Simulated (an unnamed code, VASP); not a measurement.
**MoSe2 in two plane-wave programs**

Wanted: the spread between two codes on one cell, functional and k mesh. The two relaxations start from unlike cells of this crystal (the structure described is the unnamed code's start), so only their ends are compared.

Main program and level: unnamed code; plane waves, with VASP 6.6.1 beside it; RPBE.

**1. The structure**

Symmetry: P6_3/mmc, No. 194, hexagonal system. Conventional cell: a = 3.288 Å, b = 3.288 Å, c = 12.900 Å, α = 90.00°, β = 90.00°, γ = 120.00°. Mo has 6 Se at 2.49 Å nearest. Nearest to Se lie 3 Mo at 2.49 Å. Farther neighbours and most contacts between anions are not listed.

Coordinates:

```cif
data_structure
_symmetry_space_group_name_H-M 'P6_3/mmc'
_symmetry_Int_Tables_number 194
_cell_length_a 3.2880
_cell_length_b 3.2880
_cell_length_c 12.9000
_cell_angle_alpha 90.000
_cell_angle_beta 90.000
_cell_angle_gamma 120.000
_cell_volume 120.78
loop_
_atom_site_label
_atom_site_type_symbol
_atom_site_symmetry_multiplicity
_atom_site_Wyckoff_symbol
_atom_site_fract_x
_atom_site_fract_y
_atom_site_fract_z
_atom_site_occupancy
Mo1 Mo 2 c 0.33333 0.66667 0.25000 1
Se1 Se 4 f 0.33333 0.66667 0.62500 1
```

**2. VASP: relaxation of cell and atoms, RPBE**

The relaxed volume is the usual yardstick between codes: in a stiff, nearly cubic crystal its relative difference is about their pressure difference at one cell divided by the bulk modulus.

Lines of VASP's logs that name or quote its potential files are left out.

Input file INCAR:

```
SYSTEM = MoSe2
PREC = Accurate
ENCUT = 500
EDIFF = 1E-07
NELM = 120
ISMEAR = 0
SIGMA = 0.02
LREAL = .FALSE.
ALGO = Normal
GGA = RP
NBANDS = 32
LASPH = .TRUE.
LORBIT = 11
LWAVE = .FALSE.
LCHARG = .FALSE.
ISIF = 3
IBRION = 2
NSW = 80
EDIFFG = -0.005
GGA_COMPAT = .FALSE.
NELMIN = 4
EFERMI = MIDGAP
KPAR = 2
```

Input file POSCAR:

```
MoSe2
1.0
    3.3504425300      0.0000000000      0.0000000000
   -1.6752212650      2.9015688428      0.0000000000
    0.0000000000      0.0000000000     15.8524895920
Mo Se
2 4
Direct
    0.3333333333      0.6666666667      0.2500000000
    0.6666666667      0.3333333333      0.7500000000
    0.3333333333      0.6666666667      0.6446160015
    0.6666666667      0.3333333333      0.1446160015
    0.3333333333      0.6666666667      0.8553839985
    0.6666666667      0.3333333333      0.3553839985
```

Input file KPOINTS:

```
Automatic mesh
0
Gamma
9 9 2
0 0 0
```

The projector-augmented-wave data sets are Mo_sv and Se (PBE family, release 64).

Run with:

```
$ mpirun -np 2 vasp_std
```

Numbers of over 12 decimals in the logs are rounded to 6 here.

What it wrote:

```text
[banner, memory and clock lines left out]
running    2 mpi-ranks, on    1 nodes
 distrk:  each k-point on    1 cores,    2 groups
 distr:  one band on    1 cores,    1 groups

 POSCAR found type information on POSCAR MoSe
 POSCAR found :  2 types and       6 ions
|                                                                             |
|               ----> ADVICE to this user running VASP <----                  |
|                                                                             |
|     You enforced a specific xc type in the INCAR file but a different       |
|     [... a line on the potential file left out ...]
|     I HOPE YOU KNOW WHAT YOU ARE DOING!                                     |
|                                                                             |

 LDA part: xc-table for (Slater+PW92), standard interpolation
 POSCAR, INCAR and KPOINTS ok, starting setup
 FFT: planning ... GRIDC
 FFT: planning ... GRID_SOFT
 FFT: planning ... GRID
 WAVECAR not read
 entering main loop
       N       E                     dE             d eps       ncg     rms          rms(c)
DAV:   1     0.423009943385E+03    0.42301E+03   -0.28010E+04  1792   0.143E+03
DAV:   2    -0.148435834329E+02   -0.43785E+03   -0.42702E+03  1912   0.350E+02
DAV:   3    -0.389408000276E+02   -0.24097E+02   -0.23858E+02  1944   0.713E+01
DAV:   4    -0.395647000094E+02   -0.62390E+00   -0.62113E+00  2000   0.109E+01
DAV:   5    -0.395754748283E+02   -0.10775E-01   -0.10770E-01  2000   0.142E+00    0.226E+01
DAV:   6    -0.384189633469E+02    0.11565E+01   -0.16398E+01  1672   0.209E+01    0.750E+00
DAV:   7    -0.379132713223E+02    0.50569E+00   -0.10197E+01  1712   0.147E+01    0.623E+00
DAV:   8    -0.375520874272E+02    0.36118E+00   -0.13660E+00  1864   0.624E+00    0.154E+00
DAV:   9    -0.375538436059E+02   -0.17562E-02   -0.15021E-01  1968   0.187E+00    0.935E-01
DAV:  10    -0.375494840259E+02    0.43596E-02   -0.28241E-02  1952   0.100E+00    0.157E-01
DAV:  11    -0.375498765004E+02   -0.39247E-03   -0.14657E-03  1904   0.235E-01    0.557E-02
DAV:  12    -0.375499913309E+02   -0.11483E-03   -0.64911E-04  1728   0.159E-01    0.313E-02
DAV:  13    -0.375500317934E+02   -0.40463E-04   -0.11867E-04  1728   0.641E-02    0.142E-02
DAV:  14    -0.375500403785E+02   -0.85851E-05   -0.28720E-05  1992   0.345E-02    0.444E-03
DAV:  15    -0.375500403802E+02   -0.17635E-08   -0.98217E-07  1728   0.502E-03
   1 F= -.37550040E+02 E0= -.37550040E+02  d E =-.375500E+02
[... from here on, the cycles between the ionic steps are left out ...]
   2 F= -.37550125E+02 E0= -.37550125E+02  d E =-.844145E-04
   3 F= -.37550257E+02 E0= -.37550257E+02  d E =-.216794E-03
  10 F= -.37554646E+02 E0= -.37554646E+02  d E =-.894976E-03
  11 F= -.37555597E+02 E0= -.37555597E+02  d E =-.184613E-02
  12 F= -.37557142E+02 E0= -.37557142E+02  d E =-.339116E-02
  13 F= -.37558880E+02 E0= -.37558880E+02  d E =-.512962E-02
  14 F= -.37560006E+02 E0= -.37560006E+02  d E =-.112527E-02
  15 F= -.37560224E+02 E0= -.37560224E+02  d E =-.134336E-02
  16 F= -.37560227E+02 E0= -.37560227E+02  d E =-.134629E-02
  17 F= -.37560428E+02 E0= -.37560428E+02  d E =-.201592E-03
 trial-energy change:   -0.000202  1 .order   -0.000205   -0.000318   -0.000093
 step:   0.6349(harm=  0.6033)  dis= 0.00218  next Energy=   -37.560451 (dE=-0.224E-03)
 bond charge predicted
       N       E                     dE             d eps       ncg     rms          rms(c)
DAV:   1    -0.375611072236E+02   -0.67894E-03   -0.16333E-02  1608   0.926E-01    0.209E-01
DAV:   2    -0.375606755558E+02    0.43167E-03   -0.42583E-03  1752   0.399E-01    0.860E-02
DAV:   3    -0.375604761519E+02    0.19940E-03   -0.10605E-03  1760   0.143E-01    0.333E-02
DAV:   4    -0.375604501678E+02    0.25984E-04   -0.14930E-04  1752   0.711E-02    0.174E-02
DAV:   5    -0.375604491296E+02    0.10382E-05   -0.14024E-05  2232   0.187E-02    0.150E-02
DAV:   6    -0.375604464376E+02    0.26920E-05   -0.61395E-06  1888   0.109E-02    0.276E-03
DAV:   7    -0.375604464103E+02    0.27348E-07   -0.81775E-07  1840   0.572E-03
  18 F= -.37560446E+02 E0= -.37560446E+02  d E =-.219705E-03
 curvature:  -0.83 expect dE=-0.719E-05 dE for cont linesearch -0.771E-06
 trial: gam= 0.00000 g(F)=  0.464E-06 g(S)=  0.820E-05 ort =-0.444E-04 (trialstep = 0.468E+00)
 search vector abs. value=  0.866E-05
 reached required accuracy - stopping structural energy minimisation
```

From OUTCAR (step 2):

```text
ion  position               nearest neighbor table
   1  0.333  0.667  0.250-   4 2.56   6 2.56   4 2.56   6 2.56   4 2.56   6 2.56
   2  0.667  0.333  0.750-   3 2.56   5 2.56   3 2.56   5 2.56   3 2.56   5 2.56
   3  0.333  0.667  0.645-   2 2.56   2 2.56   2 2.56
   4  0.667  0.333  0.145-   1 2.56   1 2.56   1 2.56
   5  0.333  0.667  0.855-   2 2.56   2 2.56   2 2.56
   6  0.667  0.333  0.355-   1 2.56   1 2.56   1 2.56

  LATTYP: Found a hexagonal cell.
 ALAT       =     3.3504425300
 C/A-ratio  =     4.7314614264

 Subroutine GETGRP returns: Found 24 space group operations
 (whereof 12 operations were pure point group operations)

The static configuration has the point symmetry D_3d.
 The point group associated with its full space group is D_6h.

 Found     24 irreducible k-points:

   k-points           NKPTS =     24   k-points in BZ     NKDIM =     24   number of bands    NBANDS=     32

   dimension x,y,z NGX =    24 NGY =   24 NGZ =  120
   dimension x,y,z NGXF=    48 NGYF=   48 NGZF=  240

   ENCUT  =  500.0 eV  36.75 Ry    6.06 a.u.   6.11  6.11 28.90*2*pi/ulx,y,z

   NELECT =      52.0000    total number of electrons

 k-points in reciprocal lattice and weights: Automatic mesh
   0.00000000  0.00000000  0.00000000       0.006
   0.11111111  0.00000000  0.00000000       0.037
   0.22222222 -0.00000000  0.00000000       0.037
   0.33333333 -0.00000000  0.00000000       0.037
   0.44444444 -0.00000000  0.00000000       0.037
   0.11111111  0.11111111  0.00000000       0.037
   0.22222222  0.11111111  0.00000000       0.074
   0.33333333  0.11111111  0.00000000       0.074
   0.44444444  0.11111111  0.00000000       0.037
[...]
0.33333333  0.22222222  0.50000000       0.074
   0.33333333  0.33333333  0.50000000       0.012

 average (electrostatic) potential at core
       1 -78.6271       2 -78.6271       3 -55.0785       4 -55.0785       5 -55.0785
       6 -55.0785

 E-fermi :   3.8203

 k-point     1 :       0.0000    0.0000    0.0000
  band No.  band energies     occupation
    ...
     22       1.9510      2.00000
     23       1.9514      2.00000
     24       1.9514      2.00000
     25       2.8528      2.00000
     26       3.0343      2.00000
     27       5.8661      0.00000
     28       5.8661      0.00000
     29       5.8671      0.00000
     30       5.8671      0.00000
     31       6.0939      0.00000
    ...

 k-point     2 :       0.1111    0.0000    0.0000
  band No.  band energies     occupation
    ...
     22       1.7008      2.00000
     23       2.1076      2.00000
     24       2.2335      2.00000
     25       2.8016      2.00000
     26       2.9309      2.00000
     27       5.4629      0.00000
     28       5.4784      0.00000
     29       5.5261      0.00000
     30       5.5868      0.00000
     31       5.8637      0.00000
    ...

 k-point     3 :       0.2222   -0.0000    0.0000
  band No.  band energies     occupation
    ...
     22       1.5702      2.00000
     23       1.8824      2.00000
     24       2.0002      2.00000
     25       2.4934      2.00000
     26       2.5290      2.00000
     27       4.8984      0.00000
     28       5.0918      0.00000
     29       5.3978      0.00000
     30       5.4027      0.00000
     31       5.4095      0.00000
    ...

  Total       -0.0146863     -0.0146863      0.0242601      0.0000000     -0.0000000     -0.0000000
  in kB       -0.1426939     -0.1426940      0.2357146      0.0000000     -0.0000000     -0.0000000
  external PRESSURE =      -0.0165578 kB  Pullay stress =       0.0000000 kB

  energy-cutoff  :      500.00
  volume of cell :      164.90
      direct lattice vectors                 reciprocal lattice vectors
     3.351190313 -0.000000000 -0.000000000     0.298401435  0.172282120 -0.000000000
    -1.675595157  2.902216442 -0.000000000    -0.000000000  0.344564239 -0.000000000
     0.000000000  0.000000000 16.954590901     0.000000000  0.000000000  0.058981075

 POSITION                                       TOTAL-FORCE (eV/Angst)
 -----------------------------------------------------------------------------------
     -0.00000      1.93481      4.23865         0.000000      0.000000     -0.000000
      1.67560      0.96741     12.71594        -0.000000     -0.000000     -0.000000
     -0.00000      1.93481     11.04493         0.000000      0.000000     -0.001551
      1.67560      0.96741      2.56763        -0.000000      0.000000     -0.001551
     -0.00000      1.93481     14.38696         0.000000      0.000000      0.001551
      1.67560      0.96741      5.90966        -0.000000      0.000000      0.001551
 -----------------------------------------------------------------------------------
    total drift:                                0.000000     -0.000000      0.000000

  FREE ENERGIE OF THE ION-ELECTRON SYSTEM (eV)
  ---------------------------------------------------
  free  energy   TOTEN  =       -37.5604464103 eV

  energy  without entropy=      -37.5604464103  energy(sigma->0) =      -37.56044641

 reached required accuracy - stopping structural energy minimisation

 total charge
# of ion       s       p       d       tot
------------------------------------------
    1        2.263   6.173   3.890  12.326
    2        2.263   6.173   3.890  12.326
    3        1.476   2.321   0.057   3.854
    4        1.476   2.321   0.057   3.854
    5        1.476   2.321   0.057   3.854
    6        1.476   2.321   0.057   3.854
--------------------------------------------------
tot         10.428  21.630   8.009  40.067

[... 3 further parts left out ...]
```

CONTCAR:

```
MoSe2
   1.00000000000000
     3.3511903133720988   -0.0000000000000000   -0.0000000000000000
    -1.6755951566860494    2.9022164424210990   -0.0000000000000000
     0.0000000000000000    0.0000000000000000   16.9545909007354787
  Mo              Se
     2     4
Direct
     0.3333333332999970    0.6666666667000030    0.2500000000000000
     0.6666666667000030    0.3333333332999970    0.7500000000000000
     0.3333333332999970    0.6666666667000030    0.6514416291742295
     0.6666666667000030    0.3333333332999970    0.1514416291742293
     0.3333333332999970    0.6666666667000030    0.8485583708257705
     0.6666666667000030    0.3333333332999970    0.3485583708257707
```

This run has no spin polarisation, so a moment on Mo, if there is one, isn't seen.

[end of part 1 of 2]

[Lines on the potential files, build, host, timing and source positions are cut from VASP's logs without a mark.]

[Logs are printed without paths, hosts, clocks, repeated set-up lines and the standing remarks that a program may print on its own settings, such as how far it seeks lower states.]

[Hosts, paths, dates, database ids (printed as entryN), source tags and the programs' standing remarks are cut or masked in the printed files.]

[VASP runs that did not converge can be left out without a line of their own.]
